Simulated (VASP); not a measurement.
# CsRb3 (P1) in VASP: notebook, part 2 of 2

VASP 6.6.1.

## 3. Single point, PBEsol

File INCAR:

```
SYSTEM = CsRb3
ALGO = Normal
EDIFF = 1E-7
ENCUT = 520
GGA = PS
ISIF = 2
ISMEAR = -1
LASPH = .TRUE.
LCHARG = .TRUE.
LELF = .TRUE.
LREAL = .FALSE.
LVHAR = .TRUE.
LWAVE = .FALSE.
NBANDS = 26
NELM = 100
PREC = Accurate
SIGMA = 0.1
```

File KPOINTS:

```
k-points
0
G
  2 2 2
  0 0 0
```

File POSCAR:

```
CsRb3
1.0
    7.3792500000      0.1929400000     -0.0936200000
    0.1929400000      7.4785800000     -0.0076300000
   -0.0936200000     -0.0076300000      7.4465700000
Cs Rb
1 3
Direct
    0.9997300000      0.0038900000      0.0011900000
    0.0018074369      0.5002099467      0.5023959687
    0.4976400000      0.9989500000      0.5023800000
    0.5009100000      0.5051900000      0.9983900000
```

Potentials or basis: VASP PAW PBE potentials, release 64 (Cs_sv, Rb_sv).

Launch:

```
cat potpaw_PBE.64/Cs_sv/POTCAR potpaw_PBE.64/Rb_sv/POTCAR > POTCAR
mpirun -np 1 vasp_std > vasp.out
```

OUTCAR:

```text
SYSTEM = CsRb3
   EDIFF = 1E-7
   ENCUT = 520
   GGA = PS
   ISIF = 2
   ISMEAR = -1
   LASPH = .TRUE.
   LREAL = .FALSE.
   NELM = 100
   PREC = Accurate

 ion  position               nearest neighbor table
   1  1.000  0.004  0.001-
   2  0.002  0.500  0.502-   3 5.10   3 5.13   4 5.15   4 5.20   4 5.29   4 5.33   3 5.36   3 5.42

   3  0.498  0.999  0.502-   2 5.10   2 5.13   4 5.23   4 5.26   4 5.28   4 5.34   2 5.36   2 5.42

   4  0.501  0.505  0.998-   2 5.15   2 5.20   3 5.23   3 5.26   3 5.28   2 5.29   2 5.33   3 5.34

  LATTYP: Found a triclinic cell.
 ALAT       =     7.3823655498
 B/A-ratio  =     1.0133706137
 C/A-ratio  =     1.0087772464
 COS(alpha) =     0.0023682535
 COS(beta)  =     0.0252732659
 COS(gamma) =     0.0519190175

  Lattice vectors:

 A1 = (  -7.3792500000,  -0.1929400000,   0.0936200000)
 A2 = (  -0.1929400000,  -7.4785800000,   0.0076300000)
 A3 = (  -0.0936200000,  -0.0076300000,   7.4465700000)

Analysis of symmetry for initial positions (statically):
[... 157 lines left out ...]

  energy without entropy =       -3.81158595  energy(sigma->0) =       -3.91278109

 E-fermi :  -0.2151     XC(G=0):  -5.3677

 val. band max:       -0.2164581144   @ k =   0.5000   0.5000  -0.0000
 cond. band min:      -0.1153006556   @ k =   0.5000   0.5000   0.5000
 fundamental gap:      0.1011574587
 Fermi energy:        -0.2151046570

 k-point     1 :       0.0000    0.0000    0.0000
  band No.  band energies     occupation
      1     -28.9520      2.00000
      2     -28.9493      2.00000
      3     -28.9482      2.00000
      4     -23.8925      2.00000
      5     -13.0626      2.00000
      6     -13.0605      2.00000
[... 221 lines left out ...]
     25       2.5636      0.00000
     26       2.6057      0.00000

------------------------ aborting loop because EDIFF is reached ----------------------------------------

  FORCE on cell =-STRESS in cart. coord.  units (eV):
  Direction    XX          YY          ZZ          XY          YZ          ZX
  --------------------------------------------------------------------------------------
  -------------------------------------------------------------------------------------
  Total       -0.4483494     -0.4789806     -0.4515163     -0.0664940      0.0003635      0.0269744
  in kB       -1.7494521     -1.8689745     -1.7618094     -0.2594586      0.0014184      0.1052536
  external PRESSURE =      -1.7934120 kB  Pullay stress =       0.0000000 kB

 VOLUME and BASIS-vectors are now :
 -----------------------------------------------------------------------------
  energy-cutoff  :      520.00
  volume of cell :      410.61
      direct lattice vectors                 reciprocal lattice vectors
     7.379250000  0.192940000 -0.093620000     0.135628157 -0.003497337  0.001701565
     0.192940000  7.478580000 -0.007630000    -0.003497337  0.133805547  0.000093132
    -0.093620000 -0.007630000  7.446570000     0.001701565  0.000093132  0.134311503

 POSITION                                       TOTAL-FORCE (eV/Angst)
 -----------------------------------------------------------------------------------
      7.37790      0.22197     -0.08476        -0.001939     -0.002594      0.002046
      0.06281      3.73738      3.73714        -0.003106      0.004572     -0.004075
      3.81791      7.56291      3.68680         0.006106      0.004204     -0.003728
      3.70034      3.86713      7.38383        -0.001062     -0.006182      0.005757
 -----------------------------------------------------------------------------------
    total drift:                               -0.000080      0.000038     -0.000046

  FREE ENERGIE OF THE ION-ELECTRON SYSTEM (eV)
  ---------------------------------------------------
  free  energy   TOTEN  =        -4.0139762354 eV

  energy  without entropy=       -3.8115859454  energy(sigma->0) =       -3.91278109
```

OSZICAR:

```text
N       E                     dE             d eps       ncg     rms          rms(c)
DAV:   1     0.272568245076E+03    0.27257E+03   -0.13063E+04   416   0.105E+03
DAV:   2     0.325231666184E+02   -0.24005E+03   -0.23487E+03   608   0.214E+02
DAV:   3    -0.287009271689E+01   -0.35393E+02   -0.35015E+02   602   0.762E+01
DAV:   4    -0.396465491628E+01   -0.10946E+01   -0.10908E+01   526   0.156E+01
DAV:   5    -0.401163864998E+01   -0.46984E-01   -0.46976E-01   640   0.264E+00    0.172E+00
DAV:   6    -0.401208061448E+01   -0.44196E-03   -0.12670E-02   540   0.537E-01    0.104E+00
DAV:   7    -0.401358021407E+01   -0.14996E-02   -0.13387E-02   534   0.492E-01    0.857E-02
DAV:   8    -0.401394855850E+01   -0.36834E-03   -0.80276E-04   516   0.138E-01    0.254E-02
DAV:   9    -0.401397457314E+01   -0.26015E-04   -0.28818E-05   646   0.273E-02    0.924E-03
DAV:  10    -0.401397622765E+01   -0.16545E-05   -0.11861E-05   506   0.154E-02    0.181E-03
DAV:  11    -0.401397623542E+01   -0.77730E-08   -0.78433E-07   500   0.371E-03
   1 F= -.40139762E+01 E0= -.39127811E+01  d E =-.202390E+00
```

stdout:

```text
POSCAR found type information on POSCAR CsRb
 POSCAR found :  2 types and       4 ions
 scaLAPACK will be used
 -----------------------------------------------------------------------------
|                                                                             |
|                                                                             |
|     You enforced a specific xc type in the INCAR file but a different       |
|     I HOPE YOU KNOW WHAT YOU ARE DOING!                                     |
|                                                                             |
 -----------------------------------------------------------------------------

 LDA part: xc-table for (Slater+PW92), standard interpolation
 POSCAR, INCAR and KPOINTS ok, starting setup
 FFT: planning ... GRIDC
 FFT: planning ... GRID_SOFT
 FFT: planning ... GRID
 WAVECAR not read
 entering main loop
```

It took 2.4 min on 1 thread of Intel Xeon 8259CL, shared host; peak memory 0.43 GiB.

What came out:

```yaml
Free_energy: -4.0140 eV
Pressure: -0.2 GPa
Largest_force: 0.009 eV/Å
Band_gap_on_the_k_mesh: zero (bands 18 and 19 overlap by 0.69 eV)
```

Forces in eV/Å, atoms in the order of the input:
```
Cs  -0.002 -0.003  0.002
Rb  -0.003  0.005 -0.004
Rb   0.006  0.004 -0.004
Rb  -0.001 -0.006  0.006
```

Caveat: the k points lie up to 0.43 Å⁻¹ apart, too coarse for converged energies and pressures of a metal; the PAW data sets were made with another functional, which shifts forces and pressure a little; spin-orbit coupling is left out, which moves the levels of the heavy elements.

## 4. Single point, PBEsol

This run uses another cell than the first one, of 102.14 Å³/atom.

File INCAR:

```
SYSTEM = CsRb3
  ALGO = Normal
  EDIFF = 1E-6
  ENCUT = 520
  GGA = PS
  ISIF = 2
  ISMEAR = -1
  LASPH = .True.
  LCHARG = .True.
  LELF = .True.
  LREAL = .False.
  LVHAR = .True.
  LWAVE = .False.
  NBANDS = 26
  NELM = 60
  PREC = Accurate
  SIGMA = 0.1
```

File KPOINTS:

```
k-points
0
Gamma
  2 2 2
  0 0 0
```

File POSCAR:

```
CsRb3
1.0
    7.3669306950      0.1926178959     -0.0934637059
    0.1926178959      7.4660948683     -0.0076172621
   -0.0934637059     -0.0076172621      7.4341383074
Cs Rb
1 3
Direct
    0.9997300000      0.0038900000      0.0011900000
    0.0045200000      0.5001400000      0.5024300000
    0.4976400000      0.9989500000      0.5023800000
    0.5009100000      0.5051900000      0.9983900000
```

Potentials or basis: VASP PAW PBE potentials, release 64 (Cs_sv, Rb_sv).

Launch:

```
cat potpaw_PBE.64/Cs_sv/POTCAR potpaw_PBE.64/Rb_sv/POTCAR > POTCAR
mpirun -np 1 vasp_std > vasp.out
```

OUTCAR:

```text
SYSTEM = CsRb3
   EDIFF = 1E-6
   ENCUT = 520
   GGA = PS
   ISIF = 2
   ISMEAR = -1
   LASPH = .True.
   LREAL = .False.
   NELM = 60
   PREC = Accurate

 ion  position               nearest neighbor table
   1  1.000  0.004  0.001-
   2  0.005  0.500  0.502-   3 5.08   4 5.13   3 5.14   4 5.21   4 5.30   4 5.30   3 5.34   3 5.42

   3  0.498  0.999  0.502-   2 5.08   2 5.14   4 5.22   4 5.25   4 5.28   4 5.33   2 5.34   2 5.42

   4  0.501  0.505  0.998-   2 5.13   2 5.21   3 5.22   3 5.25   3 5.28   2 5.30   2 5.30   3 5.33

[... 417 lines left out ...]
  Direction    XX          YY          ZZ          XY          YZ          ZX
  --------------------------------------------------------------------------------------
  -------------------------------------------------------------------------------------
  Total       -0.4227700     -0.4525241     -0.4254810     -0.0662907      0.0004996      0.0274701
  in kB       -1.6579315     -1.7746147     -1.6685627     -0.2599649      0.0019593      0.1077265
  external PRESSURE =      -1.7003697 kB  Pullay stress =       0.0000000 kB

 VOLUME and BASIS-vectors are now :
 -----------------------------------------------------------------------------
  energy-cutoff  :      520.00
  volume of cell :      408.55
      direct lattice vectors                 reciprocal lattice vectors
     7.366930695  0.192617896 -0.093463706     0.135854960 -0.003503185  0.001704410
     0.192617896  7.466094868 -0.007617262    -0.003503185  0.134029302  0.000093288
    -0.093463706 -0.007617262  7.434138307     0.001704410  0.000093288  0.134536105

 POSITION                                       TOTAL-FORCE (eV/Angst)
 -----------------------------------------------------------------------------------
      7.36558      0.22160     -0.08462        -0.002179     -0.002355      0.002105
      0.08268      3.73114      3.73090        -0.007183      0.005075     -0.004513
      3.81154      7.55028      3.68064         0.008294      0.003518     -0.003986
      3.69416      3.86068      7.37150         0.001068     -0.006238      0.006395
 -----------------------------------------------------------------------------------
    total drift:                               -0.000079      0.000046     -0.000074

  FREE ENERGIE OF THE ION-ELECTRON SYSTEM (eV)
  ---------------------------------------------------
  free  energy   TOTEN  =        -4.0160890257 eV

  energy  without entropy=       -3.8136159711  energy(sigma->0) =       -3.91485250
```

Wall time 2.3 min (1 thread of Intel Xeon 8259CL, shared host); peak memory 0.43 GiB.

Results:

* Free energy: -4.0161 eV
* Pressure: -0.2 GPa
* Largest force: 0.010 eV/Å
* Band gap on the k mesh: zero (bands 18 and 19 overlap by 0.68 eV)

Forces in eV/Å, atoms in the order of the input:
```
Cs  -0.002 -0.002  0.002
Rb  -0.007  0.005 -0.005
Rb   0.008  0.004 -0.004
Rb   0.001 -0.006  0.006
```

Caveat: the k points lie up to 0.43 Å⁻¹ apart, too coarse for converged energies and pressures of a metal; the PAW data sets were made with another functional, which shifts forces and pressure a little; spin-orbit coupling is left out, which moves the levels of the heavy elements.

## 5. Single point, PBEsol

This run uses another cell than the first one, of 103.16 Å³/atom.

File INCAR:

```
  PREC = Accurate
  ENCUT = 520
  EDIFF = 1E-6
  ISMEAR = -1
  SIGMA = 0.1
  LREAL = False
  LASPH = True
  NELM = 60
  ALGO = Normal
  ISIF = 2
  LWAVE = False
  LCHARG = False
  GGA = PS
  NBANDS = 26
```

File KPOINTS:

```
regular mesh
0
Gamma
  2 2 2
```

File POSCAR:

```
CsRb3
1.0
    7.3915283088      0.1932610322     -0.0937757740
    0.1932610322      7.4910235837     -0.0076426955
   -0.0937757740     -0.0076426955      7.4589603224
Cs Rb
1 3
Direct
    0.9997300000      0.0038900000      0.0011900000
    0.0045200000      0.5001400000      0.5024300000
    0.4976400000      0.9989500000      0.5023800000
    0.5009100000      0.5051900000      0.9983900000
```

Launch:

```
cat potpaw_PBE.64/Cs_sv/POTCAR potpaw_PBE.64/Rb_sv/POTCAR > POTCAR
mpirun -np 1 vasp_std > vasp.out
```

It took 2.2 min on 1 thread of Intel Xeon 8259CL, shared host; peak memory 0.45 GiB.

It converged, with:

```
Free energy            : -4.0116 eV
Pressure               : -0.2 GPa
Largest force          : 0.010 eV/Å
Band gap on the k mesh : zero (bands 18 and 19 overlap by 0.69 eV)
```

Forces in eV/Å, atoms in the order of the input:
```
Cs  -0.002 -0.002  0.002
Rb  -0.007  0.005 -0.004
Rb   0.008  0.003 -0.004
Rb   0.001 -0.006  0.006
```

Levels at points of the mesh, in eV from the Fermi level:
| k point | band 15 | band 16 | band 17 | band 18 | band 19 | band 20 | band 21 | band 22 |
| --- | --- | --- | --- | --- | --- | --- | --- | --- |
| (0.00, 0.00, 0.00) | -10.46 | -10.46 | -1.65 | 0.59 | 0.62 | 0.95 | 1.46 | 1.48 |
| (0.50, 0.00, 0.00) | -10.46 | -10.46 | -0.82 | -0.81 | 1.05 | 1.39 | 1.40 | 1.42 |
| (0.00, 0.50, 0.00) | -10.46 | -10.46 | -0.84 | -0.83 | 1.05 | 1.39 | 1.40 | 1.45 |
| (0.50, 0.50, 0.00) | -10.46 | -10.46 | -0.21 | -0.16 | -0.01 | 0.00 | 1.63 | 1.67 |
| (0.00, 0.00, 0.50) | -10.47 | -10.46 | -0.84 | -0.83 | 1.06 | 1.38 | 1.40 | 1.46 |
| (0.50, 0.00, 0.50) | -10.47 | -10.46 | -0.19 | -0.11 | -0.04 | -0.02 | 1.62 | 1.64 |
| (0.00, 0.50, 0.50) | -10.47 | -10.46 | -0.20 | -0.10 | -0.09 | -0.05 | 1.65 | 1.68 |
| (0.50, 0.50, 0.50) | -10.46 | -10.46 | 0.10 | 0.17 | 0.24 | 0.50 | 0.71 | 0.78 |

Caveat: the k points lie up to 0.43 Å⁻¹ apart, too coarse for converged energies and pressures of a metal; the PAW data sets were made with another functional, which shifts forces and pressure a little; spin-orbit coupling is left out, which moves the levels of the heavy elements.

## 6. The runs side by side

| cell | gap on the mesh (eV) | pressure (GPa) | largest force (eV/Å) |
| --- | --- | --- | --- |
| a = 7.382, b = 7.481, c = 7.447 Å, angles 90.1, 91.4, 87.0°, 4 atoms, atomic positions A | none | -0.2 | 0.01 |
| a = 7.382, b = 7.481, c = 7.447 Å, angles 90.1, 91.4, 87.0°, 4 atoms, atomic positions B | none | -0.2 | 0.01 |
| a = 7.370, b = 7.469, c = 7.435 Å, angles 90.1, 91.4, 87.0°, 4 atoms, atomic positions C | none | -0.2 | 0.01 |
| a = 7.395, b = 7.494, c = 7.460 Å, angles 90.1, 91.4, 87.0°, 4 atoms, atomic positions C | none | -0.2 | 0.01 |

Alike in all rows: task single point; level PBEsol; potentials or basis VASP PAW PBE potentials, release 64 (Cs_sv, Rb_sv); no spin polarisation; k mesh 2 × 2 × 2; cutoff (eV) 520; smearing fermi-dirac 0.1 eV.

Caveats: all runs use coarse meshes; the PAW data sets were made with another functional, which shifts forces and pressure a little; spin-orbit coupling is left out, which moves the levels of the heavy elements.

Total energies depend on the potentials used, so only differences within one code and one set of settings carry meaning.
